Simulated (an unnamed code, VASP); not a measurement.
# Cross-check of K2Te between VASP and the unnamed code

Aim: how closely do two programs agree when they are given the same cell, functional and k mesh?

Calculated with the unnamed code; plane waves, with VASP 6.6.1 beside it; elastic constants at LDA.

### 1. Set-up

Symmetry: Fm-3m, No. 225, cubic system. Conventional cell: a = 7.934 Å, b = 7.934 Å, c = 7.934 Å, α = 90.00°, β = 90.00°, γ = 90.00°. Nearest to Te lie 8 K at 3.44 Å. Nearest to K lie 4 Te at 3.44 Å. Farther neighbours and most contacts between anions are not listed.

### 2. The unnamed code: elastic constants, LDA

The unnamed code runs on its default PAW (the set named soft_2) files.

Elastic constants are differences of stresses under small strains, so they test the stress and the mesh.

File input.yaml:

```yaml
crystal:
  lattice:
    - [0.0, 3.9671937706, 3.9671937706]
    - [3.9671937706, 0.0, 3.9671937706]
    - [3.9671937706, 3.9671937706, 0.0]
  atoms:
    - { symbol: Te, position: [0.0, 0.0, 0.0] }
    - { symbol: K, position: [0.75, 0.75, 0.75] }
    - { symbol: K, position: [0.25, 0.25, 0.25] }
hamiltonian:
  xc: lda
  pseudopotentials: { kind: paw }
kpoints:
  mp_grid: { grid: [6, 6, 6] }
scf:
  occupations: { method: gaussian, width: 0.03 }
elastic:
  mode: relaxed_ion
  stencil: two_point
output:
  forces: true
  stress: true
```

Launch:

```
> dft run input.yaml --threads 4 --pin off --max-ram 9216MiB --backend cpu --events-out ev --progress --plain --runs-dir out
```

Numbers of over 12 decimals in the logs are rounded to 6 here.

Output:

```text
Engine: dft, aarch64-unknown-linux-gnu
Pseudopotentials: kind: paw
Pseudopotential: Te, paw, valence charge 16, recommended cutoff 420 eV (normal), Te.paw
Pseudopotential: K, paw, valence charge 9, recommended cutoff 420 eV (normal), K.paw
Functional definition: SPW92
  exchange = slater_x
  correlation = pw_c
Crystal: 3 atoms, lattice volume = 124.876 Å³
Basis set: ecut = 420 eV, 2421 PW (Γ)
Bands: 21, of which v1, the nominal top of the filled ones, is band 17 counted from 1 (16 counted from 0)
Symmetry: 48 space group operations
Space group: Fm-3m (ITA 225), of the structure as read, at distance tolerance 5.0e-5 Å
k-points: 16 of 216
Non-local potential: Te, projectors of the file, l = 0: 2, l = 1: 2, l = 2: 2, l = 3: 2
Non-local potential: K, projectors of the file, l = 0: 3, l = 1: 2, l = 2: 2
PAW form: soft (Blöchl's): semilocal exchange-correlation on the pseudo side does not see the compensation charge
PAW frozen core: Te, regenerated for the run's functional, and the local potential with it (the file was generated under x = pbe(κ = 0.804, μ = 0.219515), c = pbe(β = 0.066725))
PAW frozen core: K, regenerated for the run's functional, and the local potential with it (the file was generated under x = pbe(κ = 0.804, μ = 0.219515), c = pbe(β = 0.066725))
PAW one-centre angular grid: Te, 590 points (default); XC on 64 Gauss nodes
PAW one-centre angular grid: K, 110 points (default); XC on 64 Gauss nodes
Initial density: superposition of atomic densities (neutral atoms: chi_scale 0, normalization atom), corrected by the library's trained network
Initial wavefunctions: pseudopotential atomic-orbital guess
Functional: x = slater, c = lda
SCF iter   1: F=—  HF=-9822.834556 eV  |F-HF|=—  |Δ(HF+E_count)|=         —  Δρ=4.51e-3  dr2=1.22e-2  ethr=1.77e-3  ⟨swp⟩=6.8  Hψ=1844  notcnv=0
preconditioner: auto → none  [insulator: Δε(μ)=2.135 eV  Ē_g=13.294 eV  σ=0.030 eV  W_gap=1.00  n_scr=14 (ndim 8)  ℏωp=14.9 eV  f_vac=0.176  D(μ)=0.00/eV (n_scr^D=0)  ε∞_Penn≈2.2]
SCF iter   2: F=—  HF=-9822.830406 eV  |F-HF|=—  |Δ(HF+E_count)|=   4.15e-3  Δρ=2.17e-3  dr2=2.24e-3  ethr=3.59e-5  ⟨swp⟩=2.8  Hψ=689  notcnv=0
SCF iter   3: F=—  HF=-9822.830021 eV  |F-HF|=—  |Δ(HF+E_count)|=   3.85e-4  Δρ=2.41e-4  dr2=5.99e-5  ethr=6.59e-6  ⟨swp⟩=1.1  Hψ=351  notcnv=0
SCF iter   4: F=—  HF=-9822.830010 eV  |F-HF|=—  |Δ(HF+E_count)|=   1.14e-5  Δρ=3.50e-5  dr2=3.65e-6  ethr=1.76e-7  ⟨swp⟩=2.0  Hψ=526  notcnv=0
SCF iter   5: F=—  HF=-9822.830009 eV  |F-HF|=—  |Δ(HF+E_count)|=   5.57e-7  Δρ=1.79e-5  dr2=5.79e-7  ethr=1.07e-8  ⟨swp⟩=2.0  Hψ=400  notcnv=0
SCF iter   6: F=—  HF=-9822.830010 eV  |F-HF|=—  |Δ(HF+E_count)|=   6.84e-7  Δρ=6.26e-6  dr2=7.80e-8  ethr=1.70e-9  ⟨swp⟩=2.1  Hψ=426  notcnv=0
SCF iter   7: F=—  HF=-9822.830010 eV  |F-HF|=—  |Δ(HF+E_count)|=   2.22e-8  Δρ=1.50e-6  dr2=4.56e-9  ethr=2.29e-10  ⟨swp⟩=2.8  Hψ=566  notcnv=0
SCF iter   8: F=—  HF=-9822.830010 eV  |F-HF|=—  |Δ(HF+E_count)|=   1.28e-9  Δρ=2.11e-7  dr2=9.08e-11  ethr=1.34e-11  ⟨swp⟩=2.9  Hψ=566  notcnv=0
SCF iter   9: F=—  HF=-9822.830010 eV  |F-HF|=—  |Δ(HF+E_count)|=  3.82e-11  Δρ=1.18e-8  dr2=2.92e-13  ethr=2.67e-13 (applied; sched 1.00e-12)  ⟨swp⟩=2.0  Hψ=608  notcnv=0
SCF iter  10: F=-9822.830010 eV  HF=-9822.830010 eV  |F-HF|=0.00e0  |Δ(HF+E_count)|=  1.82e-12  Δρ=1.77e-9  dr2=5.40e-15  ethr=1.00e-12  ⟨swp⟩=5.0  Hψ=1131  notcnv=0
SCF 1 converged in 10 iterations: F = -9822.830010 eV  dr2 = 5.40e-15
  greatest PAW one-centre occupation: 0.999 electrons in one spin orbital (limit 2), on the Te atom at site 0 (counted from 0), in its partial waves of l = 2
Crystal: 3 atoms, lattice volume = 124.627 Å³
Symmetry: 16 space group operations
k-points: 30 of 216
Initial density: handed on by an earlier stage of this run
Initial wavefunctions: those handed on with the density
iter 1 solved again at ethr=4.74e-8 eV; its pass at ethr=3.10e-3 eV (dr2=1.61e-5 eV) is discarded
SCF iter   1: F=—  HF=-9822.830055 eV  |F-HF|=—  |Δ(HF+E_count)|=         —  Δρ=5.39e-5  dr2=4.69e-6  ethr=4.74e-8  ⟨swp⟩=3.3  Hψ=3953  notcnv=0
preconditioner: auto → none  [insulator: Δε(μ)=2.141 eV  Ē_g=13.333 eV  σ=0.030 eV  W_gap=1.00  n_scr=14 (ndim 8)  ℏωp=14.9 eV  f_vac=0.163  D(μ)=0.00/eV (n_scr^D=0)  ε∞_Penn≈2.2]
SCF iter   2: F=—  HF=-9822.830055 eV  |F-HF|=—  |Δ(HF+E_count)|=   2.01e-7  Δρ=2.21e-5  dr2=8.54e-7  ethr=1.38e-8  ⟨swp⟩=2.9  Hψ=1126  notcnv=0
SCF iter   3: F=—  HF=-9822.830054 eV  |F-HF|=—  |Δ(HF+E_count)|=   7.96e-7  Δρ=1.01e-5  dr2=1.51e-7  ethr=2.51e-9  ⟨swp⟩=2.0  Hψ=749  notcnv=0
SCF iter   4: F=—  HF=-9822.830054 eV  |F-HF|=—  |Δ(HF+E_count)|=   4.54e-8  Δρ=7.46e-7  dr2=6.18e-10  ethr=4.43e-10  ⟨swp⟩=2.0  Hψ=741  notcnv=0
SCF iter   5: F=—  HF=-9822.830054 eV  |F-HF|=—  |Δ(HF+E_count)|=  5.00e-10  Δρ=2.50e-7  dr2=4.16e-11  ethr=1.82e-12  ⟨swp⟩=2.0  Hψ=1020  notcnv=0
SCF iter   6: F=—  HF=-9822.830054 eV  |F-HF|=—  |Δ(HF+E_count)|=  3.27e-11  Δρ=1.58e-8  dr2=2.17e-13  ethr=1.22e-13 (applied; sched 1.00e-12)  ⟨swp⟩=2.1  Hψ=740  notcnv=0
SCF iter   7: F=-9822.830054 eV  HF=-9822.830054 eV  |F-HF|=3.64e-12  |Δ(HF+E_count)|=    0.00e0  Δρ=3.59e-9  dr2=6.58e-15  ethr=1.00e-12  ⟨swp⟩=4.9  Hψ=2189  notcnv=0
SCF 2 converged in 7 iterations: F = -9822.830054 eV  dr2 = 6.58e-15
[...]
SCF iter   6: F=—  HF=-9822.829989 eV  |F-HF|=—  |Δ(HF+E_count)|=  7.53e-10  Δρ=3.64e-7  dr2=3.01e-10  ethr=1.16e-11  ⟨swp⟩=2.0  Hψ=1426  notcnv=0
SCF iter   7: F=—  HF=-9822.829989 eV  |F-HF|=—  |Δ(HF+E_count)|=  8.00e-11  Δρ=1.26e-7  dr2=3.26e-11  ethr=8.85e-13 (applied; sched 1.00e-12)  ⟨swp⟩=2.4  Hψ=1779  notcnv=0
SCF iter   8: F=—  HF=-9822.829989 eV  |F-HF|=—  |Δ(HF+E_count)|=  1.46e-11  Δρ=2.20e-8  dr2=4.01e-13  ethr=9.59e-14 (applied; sched 1.00e-12)  ⟨swp⟩=2.2  Hψ=1414  notcnv=0
SCF iter   9: F=-9822.829989 eV  HF=-9822.829989 eV  |F-HF|=3.64e-12  |Δ(HF+E_count)|=    0.00e0  Δρ=3.18e-9  dr2=1.28e-14  ethr=1.00e-12  ⟨swp⟩=5.0  Hψ=3624  notcnv=0
SCF 4 converged in 9 iterations: F = -9822.829989 eV  dr2 = 1.28e-14
relax step   1: F+E_penalty+E_count = -9822.82998853 eV  Δ(F+E_penalty+E_count) = +0.000e0 eV  max|allowed force component| = 3.597e-3 eV/Å  Δτ_max = 0.0000 Å  (9 SCF iters, accepted)
[...]
relax step   2: F+E_penalty+E_count = -9822.82999316 eV  Δ(F+E_penalty+E_count) = -4.631e-6 eV  max|allowed force component| = 1.959e-3 eV/Å  Δτ_max = 0.0008 Å  (7 SCF iters, accepted)
[...]
relax step   3: F+E_penalty+E_count = -9822.82999511 eV  Δ(F+E_penalty+E_count) = -1.953e-6 eV  max|allowed force component| = 2.270e-8 eV/Å  Δτ_max = 0.0010 Å  (6 SCF iters, accepted)
[...]
relax step   1: F+E_penalty+E_count = -9822.82998853 eV  Δ(F+E_penalty+E_count) = +0.000e0 eV  max|allowed force component| = 3.597e-3 eV/Å  Δτ_max = 0.0000 Å  (9 SCF iters, accepted)
[...]
relax step   2: F+E_penalty+E_count = -9822.82999511 eV  Δ(F+E_penalty+E_count) = -6.584e-6 eV  max|allowed force component| = 1.951e-8 eV/Å  Δτ_max = 0.0018 Å  (8 SCF iters, accepted)
iter 1 solved again at ethr=1.00e-12 eV; its pass at ethr=3.10e-3 eV (dr2=2.96e-15 eV) is discarded
SCF iter   1: F=—  HF=-9822.829995 eV  |F-HF|=—  |Δ(HF+E_count)|=         —  Δρ=1.27e-9  dr2=3.92e-15  ethr=1.00e-12  ⟨swp⟩=1.0  Hψ=4811  notcnv=0
SCF iter   2: F=-9822.829995 eV  HF=-9822.829995 eV  |F-HF|=3.64e-12  |Δ(HF+E_count)|=  3.64e-12  Δρ=4.91e-10  dr2=3.99e-16  ethr=1.00e-12  ⟨swp⟩=5.0  Hψ=3852  notcnv=0
SCF 10 converged in 2 iterations: F = -9822.829995 eV  dr2 = 3.99e-16
SCF converged after 10 iterations
Free energy (F): -9822.830010 eV
Harris-Foulkes:  -9822.830010 eV  (|F-HF|=0.00e0)
Internal energy: -9822.830010 eV  (E = F + TS)
E sigma→0 (E₀):  -9822.830010 eV
Fermi energy:    3.889364 eV
--- Per-component energies (eV) ---
  E_band       = -533.392996
  E_kinetic    = 690.359124
  E_local      = -2999.735123  (includes V_loc(G=0)·N_el)
  E_nonlocal   = -273.105678
  E_hartree    = 1463.347832
  E_xc         = -390.241528
  E_vxc        = -432.544623  (∫ρ·V_xc dr)
  E_paw        = -5996.258534  (= ΣΔE_a)
  E_vpaw       = -445.062160  (= ΣTr[D̂ρ^β])
  E_aug_tail   = -0.000196  (compensation charges beyond the density's cutoff)
  E_ewald      = -2318.389568
  E_core_change = 1.193661  (= ΣΔE_core)
  E_smearing   = -0.000000  (= −TS)
  E_closure    = 0.000000  (closes the sum)
  Σ components = -9822.830010   (vs F -9822.830010, Δ=0.00e0)
--- Forces (eV/Å), atoms counted from 1 ---
  atom   1  Te    -0.00000000    -0.00000000    -0.00000000
  atom   2  K     -0.00000000     0.00000000     0.00000000
  atom   3  K     -0.00000000    -0.00000000     0.00000000
  max |Σ_I F_I| component: 1.85e-17 eV/Å
--- Stress (GPa, compression-positive) ---
       -0.054874      -0.000000       0.000000
        0.000000      -0.054874      -0.000000
        0.000000      -0.000000      -0.054874
  P = ⅓ Tr σ = -0.0549 GPa (-0.549 kbar)
--- Band table (eV; the first three rows and the last of 16) ---
  k-point 0: bands = [... 13 lower, -5.8741, 2.7188, 2.7188, 2.7188, 4.9582, 7.6874, 7.6874, 9.5329]
  k-point 1: bands = [... 13 lower, -5.8278, 2.4494, 2.7417, 2.7417, 5.5411, 7.6814, 7.6814, 9.1300]
  k-point 2: bands = [... 13 lower, -5.7369, 2.1219, 2.7872, 2.7872, 6.4590, 7.7282, 7.7282, 8.0636]
  k-point 15: bands = [... 13 lower, -5.6409, 2.1151, 2.5568, 2.7884, 6.0185, 7.4785, 8.3677, 8.7088]
--- Elastic constants: 2 strain directions × 2 members + reference (group order 48) ---
  dense FFT box of the reference and of every strained cell: 40×40×40
  strains applied: 11, 23; error gains: componentwise 1.00 (the most a stress slope's error grows in a printed constant), spectral 1.73 (1 for all six strains in a standard setting)
  C = ∂σ_k/∂η_j (tension-positive GPa; Voigt order 11 22 33 23 13 12):
        26.691     11.480     11.480     -0.000      0.000      0.000
        11.480     26.691     11.480      0.000     -0.000      0.000
        11.480     11.480     26.691      0.000      0.000     -0.000
        -0.000      0.000      0.000      7.366     -0.000     -0.000
        -0.000      0.000      0.000      0.000      7.366      0.000
        -0.000      0.000      0.000     -0.000     -0.000      7.366
  reference stress σ⁰ (GPa):      0.055      0.055      0.055      0.000     -0.000     -0.000
  C* (energy form; C + prestress term) asymmetry max|C*_kj − C*_jk| = 5.329e-15 GPa — a small one proves nothing (zero by symmetry where the batch's group is 432, −43m or m−3m); a large one is finite-difference/SCF noise where every solve meets its electron count
  moduli (Voigt/Reuss/Hill, GPa): K = 16.55/16.55/16.55   G = 7.46/7.46/7.46   E = 19.46   ν = 0.304
  mechanically stable: yes (min eigenvalue of sym C = 7.37 GPa)
  strain η (Voigt 11):  stress-route row diagonal C_11 = 26.69 GPa, energy-path curvature d²(F+E_count+ΔE)/dδ²/Ω₀ = 26.70 GPa
         δ    σ_11 (GPa)             F (eV)   n_scf  n_hpsi   n_pw
    -2.000e-3       0.0014       -9822.8300541       7   11110   2452   relax 0 steps, max|allowed force component| 5.55e-17 eV/Å
     2.000e-3       0.1081       -9822.8298790       5    9268   2464   relax 0 steps, max|allowed force component| 5.55e-17 eV/Å
  strain η (Voigt 23):  stress-route row diagonal C_44 = 7.37 GPa, energy-path curvature d²(F+E_count+ΔE)/dδ²/Ω₀ = 7.34 GPa
         δ    σ_23 (GPa)             F (eV)   n_scf  n_hpsi   n_pw
    -2.000e-3      -0.0147       -9822.8299951       2    9582   2458   relax 3 steps, max|allowed force component| 2.27e-8 eV/Å
     2.000e-3       0.0147       -9822.8299951       2    9559   2458   relax 2 steps, max|allowed force component| 1.95e-8 eV/Å
```

It took 22 s on 4 threads of Arm Neoverse N1, shared host; peak memory 0.46 GiB.

[end of part 1 of 2]

[Lines on the potential files, build, host, timing and source positions are cut from VASP's logs without a mark.]

[Logs are printed without paths, hosts, clocks, repeated set-up lines and the standing remarks that a program may print on its own settings, such as how far it seeks lower states.]

[Hosts, paths, dates, database ids (printed as entryN), source tags and the programs' standing remarks are cut or masked in the printed files.]
